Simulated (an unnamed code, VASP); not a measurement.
# ZnO (zincite) in two plane-wave programs

One calculation is typed for both programs; each brings its own data sets. How far apart do they land? The cell is taken from a series of runs on this material, whose earlier steps may have relaxed, scaled, displaced or heated it; both programs get it as it stands.

Calculated with the unnamed code; plane waves, with VASP 6.6.1 beside it; LDA and PBE.

## 1. Set-up

Symmetry: P6_3mc, No. 186, hexagonal system. The conventional cell has a = 3.249 Å, b = 3.249 Å, c = 5.206 Å, α = 90.00°, β = 90.00°, γ = 120.00°. Nearest to Zn lie 4 O at 1.97 to 1.98 Å. Nearest to O lie 4 Zn at 1.97 to 1.98 Å. Farther neighbours and most contacts between anions are not listed.

## 2. VASP: single point, LDA

A single point takes one fixed geometry, so differences don't come from the geometry; what else differs is listed under the comparison.

Lines of VASP's logs that name or quote its potential files are left out.

INCAR

```
SYSTEM = ZnO
PREC = Accurate
ENCUT = 520
EDIFF = 1E-06
NELM = 120
ISMEAR = -1
SIGMA = 0.02
LREAL = .FALSE.
ALGO = Normal
GGA = PW92
NBANDS = 24
LORBIT = 11
LWAVE = .FALSE.
LCHARG = .FALSE.
ISIF = 2
LASPH = .TRUE.
GGA_COMPAT = .FALSE.
EFERMI = MIDGAP
KPAR = 2
```

POSCAR

```
ZnO
1.0
    3.2493080000      0.0000000000      0.0000000000
   -1.6246540000      2.8139832727      0.0000000000
    0.0000000000      0.0000000000      5.2057090000
Zn O
2 2
Direct
    0.6666666666      0.3333333332      0.0000000000
    0.3333333332      0.6666666666      0.5000000000
    0.3333333332      0.6666666666      0.8790100000
    0.6666666666      0.3333333332      0.3790100000
```

KPOINTS

```
Automatic mesh
0
Gamma
12 12 6
0 0 0
```

PAW data sets: Zn and O (LDA family, release 64).

Run with:

```console
$ mpirun -np 2 vasp_std
```

Numbers of over 12 decimals in the logs are rounded to 6 here.

What it wrote:

```text
[banner, memory and clock lines left out]
running    2 mpi-ranks, on    1 nodes
 distrk:  each k-point on    1 cores,    2 groups
 distr:  one band on    1 cores,    1 groups

 POSCAR found type information on POSCAR ZnO
 POSCAR found :  2 types and       4 ions
|                                                                             |
|               ----> ADVICE to this user running VASP <----                  |
|                                                                             |
|     You enforced a specific xc type in the INCAR file but a different       |
|     [... a line on the potential file left out ...]
|     I HOPE YOU KNOW WHAT YOU ARE DOING!                                     |
|                                                                             |

 LDA part: xc-table for (Slater(with rela. corr.)+PW92), standard interpolation
 POSCAR, INCAR and KPOINTS ok, starting setup
 FFT: planning ... GRIDC
 FFT: planning ... GRID_SOFT
 FFT: planning ... GRID
 WAVECAR not read
 entering main loop
       N       E                     dE             d eps       ncg     rms          rms(c)
DAV:   1     0.282332769105E+03    0.28233E+03   -0.18569E+04  3664   0.218E+03
DAV:   2     0.377429426440E+01   -0.27856E+03   -0.26526E+03  3992   0.426E+02
DAV:   3    -0.237719410574E+02   -0.27546E+02   -0.27330E+02  4208   0.141E+02
DAV:   4    -0.242049468214E+02   -0.43301E+00   -0.43280E+00  4136   0.187E+01
DAV:   5    -0.242076443033E+02   -0.26975E-02   -0.26974E-02  4232   0.142E+00    0.145E+01
DAV:   6    -0.210684738708E+02    0.31392E+01   -0.85240E+00  6368   0.669E+01    0.917E+00
DAV:   7    -0.211960094890E+02   -0.12754E+00   -0.24944E+00  3904   0.177E+01    0.540E+00
DAV:   8    -0.211854501682E+02    0.10559E-01   -0.69227E-01  4872   0.755E+00    0.169E+00
DAV:   9    -0.211308759442E+02    0.54574E-01   -0.12892E-01  5480   0.703E+00    0.343E-01
DAV:  10    -0.211331735478E+02   -0.22976E-02   -0.41019E-02  3696   0.146E+00    0.940E-02
DAV:  11    -0.211331125569E+02    0.60991E-04   -0.60856E-04  4976   0.337E-01    0.227E-02
DAV:  12    -0.211331091989E+02    0.33580E-05   -0.75132E-05  4208   0.273E-01    0.733E-03
DAV:  13    -0.211331114980E+02   -0.22991E-05   -0.10198E-05  5368   0.690E-02    0.116E-02
DAV:  14    -0.211331096491E+02    0.18490E-05   -0.45402E-06  3776   0.189E-02    0.316E-03
DAV:  15    -0.211331095986E+02    0.50438E-07   -0.29520E-07  2112   0.573E-03
   1 F= -.21133110E+02 E0= -.21133110E+02  d E =-.276583E-10
```

From OUTCAR (step 2):

```text
ion  position               nearest neighbor table
   1  0.667  0.333  0.000-   4 1.97   3 1.98   3 1.98   3 1.98
   2  0.333  0.667  0.500-   3 1.97   4 1.98   4 1.98   4 1.98
   3  0.333  0.667  0.879-   2 1.97   1 1.98   1 1.98   1 1.98
   4  0.667  0.333  0.379-   1 1.97   2 1.98   2 1.98   2 1.98

  LATTYP: Found a hexagonal cell.
 ALAT       =     3.2493080000
 C/A-ratio  =     1.6020977390

 Subroutine GETGRP returns: Found 12 space group operations
 (whereof  6 operations were pure point group operations)

The static configuration has the point symmetry C_3v.
 The point group associated with its full space group is C_6v.

 Found     76 irreducible k-points:

   k-points           NKPTS =     76   k-points in BZ     NKDIM =     76   number of bands    NBANDS=     24

   dimension x,y,z NGX =    24 NGY =   24 NGZ =   40
   dimension x,y,z NGXF=    48 NGYF=   48 NGZF=   80

   ENCUT  =  520.0 eV  38.22 Ry    6.18 a.u.   6.04  6.04  9.68*2*pi/ulx,y,z

   NELECT =      36.0000    total number of electrons

 k-points in reciprocal lattice and weights: Automatic mesh
   0.00000000  0.00000000  0.00000000       0.001
   0.08333333  0.00000000  0.00000000       0.007
   0.16666667  0.00000000  0.00000000       0.007
   0.25000000  0.00000000  0.00000000       0.007
   0.33333333 -0.00000000  0.00000000       0.007
   0.41666667  0.00000000  0.00000000       0.007
   0.50000000  0.00000000  0.00000000       0.003
   0.08333333  0.08333333  0.00000000       0.007
   0.16666667  0.08333333  0.00000000       0.014
[...]
0.33333333  0.25000000  0.50000000       0.014
   0.33333333  0.33333333  0.50000000       0.002

 average (electrostatic) potential at core
       1 -37.0759       2 -37.0759       3 -74.3287       4 -74.3287

 E-fermi :   1.2483

 k-point     1 :       0.0000    0.0000    0.0000
  band No.  band energies     occupation
    ...
     14       0.0542      2.00000
     15       0.0542      2.00000
     16       0.8035      2.00000
     17       0.8743      2.00000
     18       0.8743      2.00000
     19       1.6223      0.00000
     20       5.9651      0.00000
     21       9.0048      0.00000
     22      13.5222      0.00000
     23      13.5222      0.00000
    ...

 k-point     2 :       0.0833    0.0000    0.0000
  band No.  band energies     occupation
    ...
     14      -0.2068      2.00000
     15      -0.0414      2.00000
     16       0.3831      2.00000
     17       0.7564      2.00000
     18       0.8245      2.00000
     19       2.2002      0.00000
     20       6.2607      0.00000
     21       8.9993      0.00000
     22      12.7762      0.00000
     23      13.5919      0.00000
    ...

 k-point     3 :       0.1667    0.0000    0.0000
  band No.  band energies     occupation
    ...
     14      -0.8734      2.00000
     15      -0.3005      2.00000
     16      -0.2535      2.00000
     17       0.6118      2.00000
     18       0.6837      2.00000
     19       3.1034      0.00000
     20       6.9809      0.00000
     21       8.9749      0.00000
     22      11.4827      0.00000
     23      13.2404      0.00000
    ...

  Total       -2.0187343     -2.0187343     -1.4834630      0.0000000     -0.0000000     -0.0000000
  in kB      -67.9512532    -67.9512532    -49.9338455      0.0000000     -0.0000000     -0.0000000
  external PRESSURE =     -61.9454507 kB  Pullay stress =       0.0000000 kB

  energy-cutoff  :      520.00
  volume of cell :       47.60
      direct lattice vectors                 reciprocal lattice vectors
     3.249308000  0.000000000  0.000000000     0.307757836  0.177684070  0.000000000
    -1.624654000  2.813983273  0.000000000     0.000000000  0.355368139  0.000000000
     0.000000000  0.000000000  5.205709000     0.000000000  0.000000000  0.192096792

 POSITION                                       TOTAL-FORCE (eV/Angst)
 -----------------------------------------------------------------------------------
      1.62465      0.93799      0.00000         0.000000      0.000000     -0.055240
     -0.00000      1.87599      2.60285         0.000000     -0.000000     -0.055240
     -0.00000      1.87599      4.57587        -0.000000     -0.000000      0.055240
      1.62465      0.93799      1.97302         0.000000      0.000000      0.055240
 -----------------------------------------------------------------------------------
    total drift:                               -0.000000     -0.000000     -0.000172

  FREE ENERGIE OF THE ION-ELECTRON SYSTEM (eV)
  ---------------------------------------------------
  free  energy   TOTEN  =       -21.1331095986 eV

  energy  without entropy=      -21.1331095986  energy(sigma->0) =      -21.13310960

 total charge
# of ion       s       p       d       tot
------------------------------------------
    1        0.467   0.499   9.901  10.868
    2        0.467   0.499   9.901  10.868
    3        1.537   3.435   0.000   4.972
    4        1.537   3.435   0.000   4.972
--------------------------------------------------
tot          4.008   7.868  19.803  31.679

[... 3 further parts left out ...]
```

The run ends at a pressure of -6.19 GPa, with forces up to 0.055 eV/Å.

## 3. The unnamed code: single point, LDA

Unnamed-code runs on PAW files that the input asks for by source.

The same cell, functional (in two slightly different forms), mesh and smearing now go to the unnamed code, which takes its cutoff from its data sets.

input.yaml

```yaml
crystal:
  lattice:
    - [3.249308, 0.0, 0.0]
    - [-1.624654, 2.8139832727, 0.0]
    - [0.0, 0.0, 5.205709]
  atoms:
    - { symbol: Zn, position: [0.6666666667, 0.3333333333, 0.0] }
    - { symbol: Zn, position: [0.3333333333, 0.6666666667, 0.5] }
    - { symbol: O, position: [0.3333333333, 0.6666666667, 0.87901] }
    - { symbol: O, position: [0.6666666667, 0.3333333333, 0.37901] }
kpoints:
  mp_grid: { grid: [12, 12, 6] }
scf:
  occupations: { method: fermi_dirac, width: 0.02 }
  n_extra_bands: 8
hamiltonian:
  xc: lda
  pseudopotentials: { kind: paw, source: dft }
output:
  forces: true
  core_levels:
    shells: { Zn: ["2p"], O: ["1s"] }
    counted_from: conduction_bottom
    add_spin: false
```

Run with:

```console
$ dft run input.yaml --threads 4 --pin off --max-ram 8192MiB --backend cpu --events-out ev --progress --plain --runs-dir out
```

What it wrote:

```text
scf.n_extra_bands = 8 over 26 filled bands (N_el = 52.0): the run solves 34 bands
Engine: dft, aarch64-unknown-linux-gnu
Pseudopotentials: kind: paw
Pseudopotential: Zn, paw, valence charge 20, recommended cutoff 660 eV (normal), Zn.paw
Pseudopotential: O, paw, valence charge 6, recommended cutoff 930 eV (normal), O.paw
Functional definition: SPW92
  exchange = slater_x
  correlation = pw_c
Crystal: 4 atoms, lattice volume = 47.598 Å³
Basis set: ecut = 930 eV, 3001 PW (Γ)
Bands: 34, of which v1, the nominal top of the filled ones, is band 26 counted from 1 (25 counted from 0)
Symmetry: 12 space group operations
Space group: P63mc (ITA 186), of the structure as read, at distance tolerance 3.6e-5 Å
k-points: 76 of 864 (time reversal used)
Non-local potential: Zn, projectors of the file, l = 0: 3, l = 1: 3, l = 2: 3, l = 3: 1
Non-local potential: O, projectors of the file, l = 0: 2, l = 1: 2, l = 2: 1
PAW form: soft (Blöchl's): semilocal exchange-correlation on the pseudo side does not see the compensation charge
PAW frozen core: Zn, regenerated for the run's functional, and the local potential with it (the file was generated under x = pbe(κ = 0.804, μ = 0.219515), c = pbe(β = 0.066725))
PAW frozen core: O, regenerated for the run's functional, and the local potential with it (the file was generated under x = pbe(κ = 0.804, μ = 0.219515), c = pbe(β = 0.066725))
PAW one-centre angular grid: Zn, 590 points (default); XC on 64 Gauss nodes
PAW one-centre angular grid: O, 110 points (default); XC on 64 Gauss nodes
Initial density: superposition of atomic densities (chi_scale 0.1, normalization cell, long waves kept (reshape's long-wave potential 0.00 eV rms))
Initial wavefunctions: pseudopotential atomic-orbital guess
Functional: x = slater, c = lda
SCF iter   1: F=—  HF=-15933.783023 eV  |F-HF|=—  |Δ(HF+E_count)|=         —  Δρ=1.32e-1  dr2=4.98e0  ethr=3.10e-3  ⟨swp⟩=5.1  Hψ=10271  notcnv=0
preconditioner: auto → Resta (q_TF=auto, 2.769 Å⁻¹)  ε∞=4.8  [insulator: Δε(μ)=0.965 eV  Ē_g=16.574 eV  σ=0.020 eV  W_gap=1.00  n_scr=22 (ndim 8)  ℏωp=32.3 eV  f_vac=0.033  D(μ)=0.00/eV (n_scr^D=0)  ε∞_Penn≈4.8]
SCF iter   2: F=—  HF=-15932.391901 eV  |F-HF|=—  |Δ(HF+E_count)|=    1.39e0  Δρ=4.03e-2  dr2=2.91e-1  ethr=3.10e-3  ⟨swp⟩=3.0  Hψ=5828  notcnv=0  defer=246
SCF iter   3: F=—  HF=-15932.206237 eV  |F-HF|=—  |Δ(HF+E_count)|=   1.86e-1  Δρ=2.08e-2  dr2=1.77e-1  ethr=5.60e-4  ⟨swp⟩=2.0  Hψ=5378  notcnv=0  defer=246
SCF iter   4: F=—  HF=-15932.152301 eV  |F-HF|=—  |Δ(HF+E_count)|=   5.39e-2  Δρ=8.78e-3  dr2=1.66e-2  ethr=3.41e-4  ⟨swp⟩=2.0  Hψ=3947  notcnv=0  defer=246
SCF iter   5: F=—  HF=-15932.149076 eV  |F-HF|=—  |Δ(HF+E_count)|=   3.23e-3  Δρ=2.40e-3  dr2=2.78e-3  ethr=3.19e-5  ⟨swp⟩=2.4  Hψ=4989  notcnv=0  defer=243
SCF iter   6: F=—  HF=-15932.149263 eV  |F-HF|=—  |Δ(HF+E_count)|=   1.87e-4  Δρ=8.15e-4  dr2=3.05e-4  ethr=5.35e-6  ⟨swp⟩=2.9  Hψ=4514  notcnv=0  defer=243
SCF iter   7: F=—  HF=-15932.149234 eV  |F-HF|=—  |Δ(HF+E_count)|=   2.90e-5  Δρ=2.16e-4  dr2=1.24e-5  ethr=5.86e-7  ⟨swp⟩=2.0  Hψ=3548  notcnv=0  defer=243
SCF iter   8: F=—  HF=-15932.149248 eV  |F-HF|=—  |Δ(HF+E_count)|=   1.40e-5  Δρ=3.83e-5  dr2=5.02e-7  ethr=2.39e-8  ⟨swp⟩=2.1  Hψ=3399  notcnv=0  defer=243
SCF iter   9: F=-15932.149248 eV  HF=-15932.149248 eV  |F-HF|=4.55e-9  |Δ(HF+E_count)|=   7.30e-8  Δρ=5.01e-6  dr2=8.16e-9  ethr=1.92e-10  ⟨swp⟩=9.4  Hψ=11955  notcnv=0
SCF 1 converged in 9 iterations: F = -15932.149248 eV  dr2 = 8.16e-9
  greatest PAW one-centre occupation: 0.999 electrons in one spin orbital (limit 2), on the Zn atom at site 1 (counted from 0), in its partial waves of l = 0
── core hole 1/2: 2p of Zn 0 ──
── 2p of Zn 0: 1025.606 eV over the cell without the hole, in 11 iterations ──
── core hole 2/2: 1s of O 2 ──
── 1s of O 2: 526.216 eV over the cell without the hole, in 10 iterations ──
SCF converged after 9 iterations
Free energy (F): -15932.149248 eV
Harris-Foulkes:  -15932.149248 eV  (|F-HF|=4.55e-9)
Internal energy: -15932.149248 eV  (E = F + TS)
E sigma→0 (E₀):  -15932.149248 eV
Fermi energy:    8.951693 eV
--- Per-component energies (eV) ---
  E_band       = -1166.789418
  E_kinetic    = 1567.587167
  E_local      = -14042.832305  (includes V_loc(G=0)·N_el)
  E_nonlocal   = 2070.480865
  E_hartree    = 5358.500040
  E_xc         = -459.285745
  E_vxc        = -599.098732  (∫ρ·V_xc dr)
  E_paw        = -3523.835145  (= ΣΔE_a)
  E_vpaw       = -879.935320  (= ΣTr[D̂ρ^β])
  E_aug_tail   = 0.000044  (compensation charges beyond the density's cutoff)
  E_ewald      = -6903.884272
  E_core_change = 1.120101  (= ΣΔE_core)
  E_smearing   = -0.000000  (= −TS)
  E_closure    = -0.000000  (closes the sum)
  Σ components = -15932.149248   (vs F -15932.149248, Δ=0.00e0)
--- Forces (eV/Å), atoms counted from 1 ---
  atom   1  Zn    -0.00000000     0.00000000    -0.05165838
  atom   2  Zn     0.00000000    -0.00000000    -0.05165838
  atom   3  O     -0.00000000    -0.00000000     0.05166070
  atom   4  O      0.00000000     0.00000000     0.05166070
  max |Σ_I F_I| component: 4.63e-6 eV/Å
--- Band table (eV; the first three rows and the last of 76) ---
  k-point 0: bands = [... 22 lower, 7.7511, 8.4960, 8.5675, 8.5675, 9.3147, 13.6593, 16.7004, 21.2352, ... 4 higher]
  k-point 1: bands = [... 22 lower, 7.8069, 7.9250, 8.5141, 8.5141, 9.9703, 13.4389, 16.8973, 21.2394, ... 4 higher]
  k-point 2: bands = [... 22 lower, 7.9586, 7.9586, 8.3672, 8.3672, 10.9663, 12.8340, 17.4935, 19.9261, ... 4 higher]
  k-point 75: bands = [... 22 lower, 5.8458, 5.8458, 7.3352, 7.3352, 16.4297, 16.4297, 16.4650, 16.4650, ... 4 higher]
--- Core levels from the conduction bottom, as differences alone (as output.core_levels.counted_from types it; a hole's nearest image at 3.2 Å) ---
  the holes have no spin, as output.core_levels.add_spin types it
  atom         alike  shell      binding/eV   shift/eV difference/eV images/eV   SCF
  Zn 0             2     2p               –     +0.000      1025.606         –    11
  O 2              2     1s               –     +0.000       526.216         –    10
  the dataset of Zn with a 2p hole: scattering error 0.002 eV; free atom: Dirac core, large and small components
  the two lines of Zn's 2p: 2p1/2 +15.578 eV and 2p3/2 -7.789 eV off its levels, 1 : 2 in strength
  the dataset of O with a 1s hole: scattering error 0.000 eV (0.000 eV in the local channel); free atom: scalar-relativistic, large components
```

Wall time 41 s (4 threads of Arm Neoverse V1, shared host); peak memory 0.7 GiB.

## 4. Comparison

Known differences besides the potentials themselves: the data sets hold 52 valence electrons in the unnamed code (on PAW files that the input asks for by source) and 36 in VASP; the cutoff is 930 eV in the unnamed code and 520 eV in VASP; VASP's log shows a relativistic correction to its local exchange, the unnamed code's none. Total energies have different zeros and are not compared.

The two programs side by side:

```csv
quantity,unnamed code,VASP,difference
gap on the k mesh (eV),0.747,0.748,-0.001
```

Forces (eV/Å; atoms numbered as in POSCAR):

```csv
atom,"unnamed code x, y, z","VASP x, y, z"
Zn1,"0.000, 0.000, -0.052","0.000, 0.000, -0.055"
Zn2,"0.000, 0.000, -0.052","0.000, 0.000, -0.055"
O3,"0.000, 0.000, 0.052","0.000, 0.000, 0.055"
O4,"0.000, 0.000, 0.052","0.000, 0.000, 0.055"
```

The forces differ by 2.1 meV/Å r.m.s., which is 6.5 % of the r.m.s. force of 0.032 eV/Å (both taken over all components). A gap on the mesh is an upper bound, since the band edges may lie between its points.

(Continued in part 2 of 2.)

[Lines on the potential files, build, host, timing and source positions are cut from VASP's logs without a mark.]

[Logs are printed without paths, hosts, clocks, repeated set-up lines and the standing remarks that a program may print on its own settings, such as how far it seeks lower states.]

[Hosts, paths, dates, database ids (printed as entryN), source tags and the programs' standing remarks are cut or masked in the printed files.]

[VASP runs that did not converge can be left out without a line of their own.]
